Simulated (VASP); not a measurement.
**VASP on SrLi2SnS4: levels and jobs varied**

Several runs on SrLi2SnS4, each with its own level, job or cell. The steps: reference run, relaxing cell and atoms (RPBE + D4, cell compressed, through ASE), total energy, forces and stress (PBE + D2, through ASE), changed input and a single point (BLYP + D3, through ASE), changed input. Left out of this account: 2 further runs (bands with revPBE + SOC: it ended without a result to show; EFG: its status and its log disagree). The start is a cell from a database of measured crystal structures.

Method: PBE; plane waves and PAW (Sn_d, Sr_sv, S, Li_sv), in the first sound run; inputs show where later runs differ, in VASP 6.6.1.

This is a report of a sequence of runs, with most program output left out.

### 1. Set-up

Symmetry: I-42m, No. 121, tetragonal system. The conventional cell has a = 6.659 Å, b = 6.659 Å, c = 7.918 Å, α = 90.00°, β = 90.00°, γ = 90.00°. Sn has 4 S at 2.37 Å nearest. Nearest to Sr lie 8 S at 3.08 to 3.25 Å. Nearest to S lie 1 Sn at 2.37 Å and 2 Li at 2.47 Å and 2 Sr at 3.08 to 3.25 Å. Nearest to Li lie 4 S at 2.47 Å. Farther neighbours and most contacts between anions are not listed.

As a file:

```xyz
8
Lattice="-3.3295 3.3295 3.9590 3.3295 -3.3295 3.9590 3.3295 3.3295 -3.9590" Properties=species:S:1:pos:R:3 pbc="T T T"
Sn    0.0000    0.0000    0.0000
Sr    0.0000    0.0000    3.9590
S     1.9538   -1.9538    5.3157
S     1.9538    1.9538    2.6023
S    -1.9538    1.9538    5.3157
S     1.3757    1.3757   -1.3567
Li    0.0000    3.3295    1.9795
Li    3.3295    0.0000    1.9795
```

### 2. Reference run

A single point writes out density, ELF and potential. PBE, the usual starting point, adds the gradient of the density.

The input, INCAR:

```
SYSTEM = SrLi2SnS4
PREC = Accurate
ENCUT = 650
EDIFF = 1E-06
NELM = 100
ISMEAR = -1
SIGMA = 0.05
LREAL = .FALSE.
ALGO = Normal
GGA = PE
NBANDS = 35
LORBIT = 11
LWAVE = .FALSE.
LCHARG = .TRUE.
ISIF = 2
LELF = .TRUE.
LVHAR = .TRUE.
```

The input, POSCAR:

```
SrLi2SnS4
1.0
   -3.3295000000      3.3295000000      3.9590000000
    3.3295000000     -3.3295000000      3.9590000000
    3.3295000000      3.3295000000     -3.9590000000
Sn Sr S Li
1 1 4 2
Direct
    0.0000000000      0.0000000000      0.0000000000
    0.5000000000      0.5000000000      0.0000000000
    0.3779400000      0.9647400000      0.0000000000
    0.6220600000      0.6220600000      0.5868000000
    0.9647400000      0.3779400000      0.0000000000
    0.0352600000      0.0352600000      0.4132000000
    0.7500000000      0.2500000000      0.5000000000
    0.2500000000      0.7500000000      0.5000000000
```

The input, KPOINTS:

```
Automatic mesh
0
Gamma
6 6 6
0 0 0
```

PAW data sets: Sn_d, Sr_sv, S and Li_sv (PBE family, release 64).

Command:

```
mpirun -np 4 vasp_std
```

Elapsed: 2 min, on 4 MPI ranks of AMD EPYC 7R43, shared host; peak memory 1.1 GiB.

The gap is read on the k-mesh alone, so it is an upper bound where the band edges lie off the mesh. At this level the cell is under a pressure of 2.3 GPa, so at these settings it is away from equilibrium.

Numbers from this step:

| Item | Value |
| --- | --- |
| SCF cycles | 14 |
| electrons | 54 |
| bands | 36 |
| irreducible k-points | 30 |
| symmetry operations | 8 |
| free energy (TOTEN) | -35.61 eV |
| Fermi energy | 4.012 eV |
| pressure | 2.276 GPa |
| metallic | no |
| valence top at k | 0.5, 0.5, 0.5 |
| conduction bottom at k | 0.5, 0.5, 0.5 |
| least direct gap at k | 0.5, 0.5, 0.5 |
| gap on the k-mesh | 2.674 eV |
| least direct gap on the k-mesh | 2.674 eV |

Force by atom:

```
atom  x (eV/Å)  y (eV/Å)  z (eV/Å)   size
 Sn1     0.000     0.000     0.000  0.000
 Sr2     0.000     0.000     0.000  0.000
  S3    -0.261     0.261     0.273  0.459
  S4    -0.261    -0.261    -0.273  0.459
  S5     0.261    -0.261     0.273  0.459
  S6     0.261     0.261    -0.273  0.459
 Li7     0.000     0.000     0.000  0.000
 Li8     0.000     0.000     0.000  0.000
```

Electrostatic potential energy in the ac plane of the conventional cell at fractional y = 0.000, with atoms of Sn and Sr and Li within 0.2 Å of it. With pseudopotentials it is smooth inside the atoms' cores, unlike the true potential.

Ten even steps from '0' (-60 eV) to '9' (3 eV), each cell a mean:
```
0038999999999999600
0269999999999999841
6789999999999999986
9999999988899999999
9999999962489999999
9999999850289999999
9999999985689999999
8899999998899999988
7789999999999999877
5678999999999999865
4578999999999998765
5578999999999998765
6678999999999999876
7889999999999999987
8999999988899999999
9999999962489999999
9999999850289999999
9999999985689999999
8899999998899999998
3589999999999999863
0058999999999999720
0028999999999999500
```
Columns run along a (6.7 Å; values clipped at the 3rd and 97th percentile), rows up along c (7.9 Å), edges of the conventional cell, whose origin can differ from the input's. Atoms in or near the plane, at fractional coordinates: Sn at (0.00, 0.00), Sr at (0.00, 0.50), Li at (0.50, 0.75), Li at (0.50, 0.25).

Valence density in the ac plane of the conventional cell at fractional y = 0.000, with atoms of Sn and Sr and Li within 0.2 Å of it. It is the smooth field of the valence electrons, not physical close to the nuclei.

Values in units of 1e0 e/Å³, 12 rows by 16 columns, each cell a mean:
```
6.4 2.8 0.5 0.2 0.1 0.0 0.0 0.0 0.0 0.0 0.0 0.1 0.1 0.3 1.5 5.1
0.5 0.3 0.2 0.2 0.1 0.1 0.0 0.0 0.1 0.0 0.1 0.1 0.2 0.2 0.3 0.4
0.1 0.1 0.1 0.1 0.1 0.1 0.2 2.8 4.6 0.7 0.1 0.1 0.1 0.1 0.1 0.1
0.1 0.1 0.1 0.1 0.1 0.1 0.1 1.5 2.6 0.4 0.1 0.1 0.1 0.1 0.1 0.1
0.9 0.5 0.2 0.1 0.0 0.0 0.0 0.0 0.0 0.0 0.0 0.0 0.0 0.1 0.3 0.8
3.0 2.1 0.6 0.1 0.0 0.0 0.0 0.0 0.0 0.0 0.0 0.0 0.1 0.3 1.5 2.8
2.6 1.8 0.5 0.1 0.0 0.0 0.0 0.0 0.0 0.0 0.0 0.0 0.0 0.2 1.2 2.4
0.5 0.3 0.1 0.1 0.0 0.0 0.0 0.0 0.1 0.0 0.0 0.0 0.1 0.1 0.2 0.4
0.1 0.1 0.1 0.1 0.1 0.1 0.2 2.8 4.6 0.7 0.1 0.1 0.1 0.1 0.1 0.1
0.1 0.1 0.2 0.2 0.1 0.1 0.1 1.6 2.6 0.4 0.1 0.1 0.2 0.2 0.1 0.1
1.1 0.6 0.3 0.2 0.1 0.1 0.0 0.0 0.0 0.0 0.1 0.1 0.2 0.2 0.4 0.9
8.6 3.7 0.6 0.2 0.1 0.0 0.0 0.0 0.0 0.0 0.0 0.1 0.1 0.3 2.0 6.9
```
Columns run along a (6.7 Å), rows up along c (7.9 Å), edges of the conventional cell, whose origin can differ from the input's. Atoms in or near the plane, at fractional coordinates: Sn at (0.00, 0.00), Sr at (0.00, 0.50), Li at (0.50, 0.75), Li at (0.50, 0.25).

ELF in the ac plane of the conventional cell at fractional y = 0.000, with atoms of Sn and Sr and Li within 0.2 Å of it. It is the smooth field of the valence electrons, not physical close to the nuclei.

Ten even steps from '_' (0.01) to '@' (0.96), each cell a mean:
```
__..--::::..________________..::--::__
::--------::::..________..::::------::
------======--..________::--====------
::::--==++==--..__..____::========--::
..::--====--::__--%%##__..--====--::..
____::::::::..__++@@%%..__..::--::..__
______......____..++==____........____
--::______________________________..--
%%##==__________________________::**##
##%%##::______________________..++%%##
++##%%==______________________::##%%**
**##%%==______________________..**%%##
%%%%**::________________________==##%%
**++::__________________________..--**
....______________..________________..
____........____--%%##____....::..____
__..::----::..__++@@%%..__::------::..
..::--======::__..++--__..--======--::
::::--======--..________::========--::
--------==--::..________::----==------
..::----::....__________....::::----..
....--::..__________________..::--::__
```
Columns run along a (6.7 Å), rows up along c (7.9 Å), edges of the conventional cell, whose origin can differ from the input's. Atoms in or near the plane, at fractional coordinates: Sn at (0.00, 0.00), Sr at (0.00, 0.50), Li at (0.50, 0.75), Li at (0.50, 0.25).

The pressure is 2.28 GPa and the largest force 0.459 eV/Å, so the cell is not at a minimum at these settings.

### 3. Relaxing cell and atoms (RPBE + D4, through ASE)

This step: RPBE with D4; plane waves and PAW (Sn_d, Sr_sv, S, Li_sv) (VASP 6.6.1).

Properties are meant for the cell that this level of theory prefers, so cell and atoms are relaxed first (ISIF = 3) until forces and stress are small; EDIFFG sets the threshold. RPBE by itself binds more weakly than PBE and expands cells. A dispersion term adds the long-range attraction that semilocal functionals lack. D4 lets the coefficients depend on atomic charges too.

The input, run.py:

```python
import numpy as np
from ase.calculators.vasp import Vasp
from ase import Atoms

atoms = Atoms(['Sn', 'Sr', 'S', 'S', 'S', 'S', 'Li', 'Li'],
              cell=[[-3.090834, 3.090834, 3.67521004], [3.090834, -3.090834, 3.67521004], [3.090834, 3.090834, -3.67521004]],
              scaled_positions=[[0.0, 0.0, 0.0], [0.5, 0.5, 0.0], [0.37794, 0.96474, 0.0], [0.62206, 0.62206, 0.5868], [0.96474, 0.37794, 0.0], [0.03526, 0.03526, 0.4132], [0.75, 0.25, 0.5], [0.25, 0.75, 0.5]],
              pbc=True)

calc = Vasp(
    xc='rpbe',
    pp='PBE',
    prec='Accurate',
    encut=650,
    ediff=1e-06,
    nelm=100,
    ismear=0,
    sigma=0.01,
    lreal=False,
    algo='Normal',
    ivdw=13,
    nbands=35,
    lorbit=11,
    lwave=False,
    lcharg=False,
    kpar=4,
    ibrion=2,
    nsw=60,
    isif=3,
    ediffg=-0.01,
    pp_version='64',
    setups={'Sn': '_d', 'Sr': '_sv', 'S': '', 'Li': '_sv'},
    kpts=(5, 5, 5),
    gamma=True,
    txt='vasp.out',
)
atoms.calc = calc

print("energy (eV):", round(atoms.get_potential_energy(), 6))
print("Fermi level (eV):", round(calc.get_fermi_level(), 4))
print("forces (eV/A):")
print(np.round(atoms.get_forces(), 4))
print("stress (GPa, Voigt, tension positive):", np.round(atoms.get_stress() * 160.21766, 3))
print("cell (A, degrees):", np.round(atoms.cell.cellpar(), 4))
print("volume (A^3):", round(atoms.get_volume(), 4))
print("positions:")
print(np.round(atoms.get_scaled_positions(), 5))
```

Command:

```
export ASE_VASP_COMMAND="mpirun -np 4 vasp_std"
python run.py
```

Wall time 6.2 min (4 MPI ranks); peak memory 1.6 GiB; 25 min of CPU time.

The PAW data sets were made with PBE, which is usual practice but a small mismatch for other functionals. After so large a change of volume the plane waves of the start cell no longer fit, so the final stress carries a basis-set error. The run keeps the 8 symmetry operations of its start, so it cannot find a distortion of lower symmetry.

Step by step:

```
step  energy less that of the first step (eV)  largest force (eV/Å)  pressure (GPa)  volume (Å³)
   1                                   0.0000                2.9619           21.10       140.44
   2                                  -1.4006                1.3153           -5.88       192.84
   3                                  -1.9574                0.5145            0.18       169.80
   4                                  -1.9600                0.4645            0.52       168.94
   5                                  -1.9604                0.4287            0.77       168.33
   6                                  -1.9952                0.2896            0.33       170.70
   7                                  -2.0167                0.0761           -0.25       174.45
   8                                  -2.0168                0.0675           -0.27       174.63
   9                                  -2.0187                0.0433            0.16       173.74
  10                                  -2.0188                0.0359            0.11       173.85
  11                                  -2.0195                0.0147            0.05       174.08
  12                                  -2.0197                0.0045            0.00       174.28
```

```
conventional cell, symmetrised  before  after   change
                         a (Å)   6.182  6.647   +7.5 %
                         b (Å)   6.182  6.647   +7.5 %
                         c (Å)   7.350  7.889   +7.3 %
              volume (Å³/atom)   17.56  21.79  +24.1 %
```

The atoms that moved most (Å, as changes of fractional coordinates times the final cell):

```
atom      dx      dy      dz  length
  S3  -0.018   0.018   0.034   0.043
  S5   0.018  -0.018   0.034   0.043
  S6   0.018   0.018  -0.034   0.043
  S4  -0.018  -0.018  -0.034   0.043
```

The relaxed structure:

```
Sn Sr S Li
1.0
    -3.32362    3.32362    3.94436
     3.32362   -3.32362    3.94436
     3.32362    3.32362   -3.94436
Sn Sr S Li
1 1 4 2
Cartesian
  0.0000 0.0000 0.0000
  0.0000 0.0000 3.9444
  1.9320 -1.9320 5.3299
  1.9320 1.9320 2.5588
  -1.9320 1.9320 5.3299
  1.3916 1.3916 -1.3855
  0.0000 3.3236 1.9722
  3.3236 0.0000 1.9722
```

This step gave:

| Item | Value |
| --- | --- |
| bands | 35 |
| irreducible k-points | 18 |
| free energy (TOTEN) | -36.86 eV |
| Fermi energy | 3.143 eV |
| pressure | -5.04e-4 GPa |
| valence top at k | -0.4, -0.4, 0.4 |
| conduction bottom at k | 0, 0, 0 |
| least direct gap at k | -0.4, -0.4, 0.4 |
| SCF cycles over all ionic steps | 104 |
| gap on the k-mesh | 2.654 eV |
| least direct gap on the k-mesh | 2.717 eV |

It ends with a largest force of 0.004 eV/Å and a pressure of 0.00 GPa.

### 4. Total energy, forces and stress (PBE + D2, through ASE), changed input

This step: PBE with D2; plane waves and PAW (Sn_d, Sr_sv, S, Li_sv) (VASP 6.6.1).

This run is made with a changed input; what comes of it follows.

The input, run.py:

```python
import numpy as np
from ase.calculators.vasp import Vasp
from ase.io import read
from ase.dft.bandgap import bandgap

atoms = read('structure.vasp')

calc = Vasp(
    xc='pbe',
    pp='PBE',
    prec='Accurate',
    encut=650,
    ediff=1e-06,
    nelm=3,
    ismear=-5,
    sigma=0.05,
    lreal=False,
    algo='Normal',
    ivdw=10,
    nbands=35,
    lorbit=11,
    lwave=False,
    lcharg=False,
    kpar=4,
    isif=2,
    pp_version='64',
    setups={'Sn': '_d', 'Sr': '_sv', 'S': '', 'Li': '_sv'},
    kpts=(4, 4, 4),
    gamma=True,
    txt='vasp.out',
)
atoms.calc = calc

print("energy (eV):", round(atoms.get_potential_energy(), 6))
print("Fermi level (eV):", round(calc.get_fermi_level(), 4))
print("forces (eV/A):")
print(np.round(atoms.get_forces(), 4))
print("stress (GPa, Voigt, tension positive):", np.round(atoms.get_stress() * 160.21766, 3))
gap, p1, p2 = bandgap(calc, direct=False)
print("gap on the mesh (eV):", round(gap, 4))
```

The input, structure.vasp:

```
SrLi2SnS4
1.0
   -3.3295000000      3.3295000000      3.9590000000
    3.3295000000     -3.3295000000      3.9590000000
    3.3295000000      3.3295000000     -3.9590000000
Sn Sr S Li
1 1 4 2
Direct
    0.0000000000      0.0000000000      0.0000000000
    0.5000000000      0.5000000000      0.0000000000
    0.3779400000      0.9647400000      0.0000000000
    0.6220600000      0.6220600000      0.5868000000
    0.9647400000      0.3779400000      0.0000000000
    0.0352600000      0.0352600000      0.4132000000
    0.7500000000      0.2500000000      0.5000000000
    0.2500000000      0.7500000000      0.5000000000
```

The job ended after 16 s (4 MPI ranks; peak memory 1.6 GiB).

EDIFF was not reached within NELM cycles, so the run counts as unconverged.

The fault in the input: too few electronic steps (NELM = "3"). Raise NELM, or leave it at its default of 60.

### 5. A single point (BLYP + D3, through ASE), changed input

This step: BLYP with D3, spin-polarised from a ferromagnetic start; plane waves and PAW (Sn_d, Sr_sv, S, Li_sv) (VASP 6.6.1).

A single point gives energy, forces and stress at these settings. BLYP comes from molecular chemistry and underbinds dense solids. D3 makes the C6 coefficients depend on coordination; zero damping switches the term off at short range. Some settings are moved from the usual, to see what they do.

run.py: that of step 4 with these lines changed.

```diff
@@ -5,6 +5,6 @@
 
-atoms = read('structure.vasp')
+atoms = read('SrLi2SnS4.cif')
 
 calc = Vasp(
-    xc='pbe',
+    xc='blyp',
     pp='PBE',
@@ -13,4 +13,4 @@
     ediff=1e-06,
-    nelm=3,
-    ismear=-5,
+    nelm=100,
+    ismear=-1,
     sigma=0.05,
@@ -18,4 +18,8 @@
     algo='Normal',
-    ivdw=10,
-    nbands=35,
+    ivdw=11,
+    vdw_s6=1.0,
+    vdw_s8=1.682,
+    vdw_sr=1.094,
+    nbands=39,
+    ispin=2,
     lorbit=11,
@@ -27,5 +31,7 @@
     setups={'Sn': '_d', 'Sr': '_sv', 'S': '', 'Li': '_sv'},
-    kpts=(4, 4, 4),
+    kpts=(1, 1, 1),
     gamma=True,
     txt='vasp.out',
+    custom={'VDW_SR8': '1'},
+    magmom=[0.5, 0.0, 0.0, 0.0, 0.0, 0.0, 0.0, 0.0],
 )
@@ -38,2 +44,3 @@
 print("stress (GPa, Voigt, tension positive):", np.round(atoms.get_stress() * 160.21766, 3))
+print("magnetic moment (muB):", round(atoms.get_magnetic_moment(), 3))
 gap, p1, p2 = bandgap(calc, direct=False)
```

The input, SrLi2SnS4.cif:

```cif
data_SrLi2SnS4
_cell_length_a 6.15181449
_cell_length_b 6.15181449
_cell_length_c 6.15181449
_cell_angle_alpha 114.46621213
_cell_angle_beta 114.46621213
_cell_angle_gamma 99.88591259
_space_group_name_H-M_alt 'P1'
_space_group_name_Hall 'P 1'
_space_group_IT_number 1
loop_
_space_group_symop_operation_xyz
'x,y,z'
loop_
_atom_site_label
_atom_site_type_symbol
_atom_site_symmetry_multiplicity
_atom_site_Wyckoff_symbol
_atom_site_fract_x
_atom_site_fract_y
_atom_site_fract_z
_atom_site_occupancy
Sn1 Sn 1 a 0.0000000000 0.0000000000 0.0000000000 1
Sr1 Sr 1 a 0.5000000000 0.5000000000 0.0000000000 1
S1 S 1 a 0.3779400000 0.9647400000 0.0000000000 1
S2 S 1 a 0.6220600000 0.6220600000 0.5868000000 1
S3 S 1 a 0.9647400000 0.3779400000 0.0000000000 1
S4 S 1 a 0.0352600000 0.0352600000 0.4132000000 1
Li1 Li 1 a 0.7500000000 0.2500000000 0.5000000000 1
Li2 Li 1 a 0.2500000000 0.7500000000 0.5000000000 1
```

The job ended after 89 s (4 MPI ranks; peak memory 2 GiB).

The run converged; its settings lie outside those of the reference runs, so its numbers are set aside.

Settings moved from the usual: k-mesh = 1×1×1.

### 6. What came out

```
pressure (PBE, 6×6×6 mesh)                                                                           : 2.28 GPa
gap on the k-mesh (PBE, 6×6×6 mesh)                                                                  : 2.67 eV
relaxed volume (RPBE + D4, 5×5×5 mesh, cell compressed)                                              : 21.79 Å³/atom
relaxed conventional cell a, b, c (RPBE + D4, 5×5×5 mesh, cell compressed)                           : 6.647, 6.647, 7.889 Å
space group after relaxing, within 0.02 Å (held by the run) (RPBE + D4, 5×5×5 mesh, cell compressed) : I-42m (No. 121)
```

In words: Total energies from different functionals or data sets have different zeros and can't be compared. Gaps read on different meshes can't be compared where a mesh misses the band edge. Relaxing cell and atoms (RPBE + D4, cell compressed, through ASE): The cell grew by 24.1 % in volume. First to last step the energy falls by 2.020 eV; the largest move, 0.043 Å, is that of S3 and 3 other atoms alike. Spin-orbit coupling is left out, and with elements this heavy it would split and shift bands near the edges, and it can change the kind of a small gap. No search among competing phases was made, and a listed structure need not be the one stable at ambient conditions. All values are for a static lattice at zero temperature.

[Lines on the potential files, build, host, timing and source positions are cut from VASP's logs without a mark.]

[Logs are printed without paths, hosts, clocks, repeated set-up lines and the standing remarks that a program may print on its own settings, such as how far it seeks lower states.]

[Hosts, paths, dates, database ids (printed as entryN), source tags and the programs' standing remarks are cut or masked in the printed files.]

[A measured line is paired with the nearest computed mode of its activity, which favours agreement.]

[In band tables of VASP the shares of atoms and orbitals are scaled to a sum of 1 inside the atoms' spheres.]
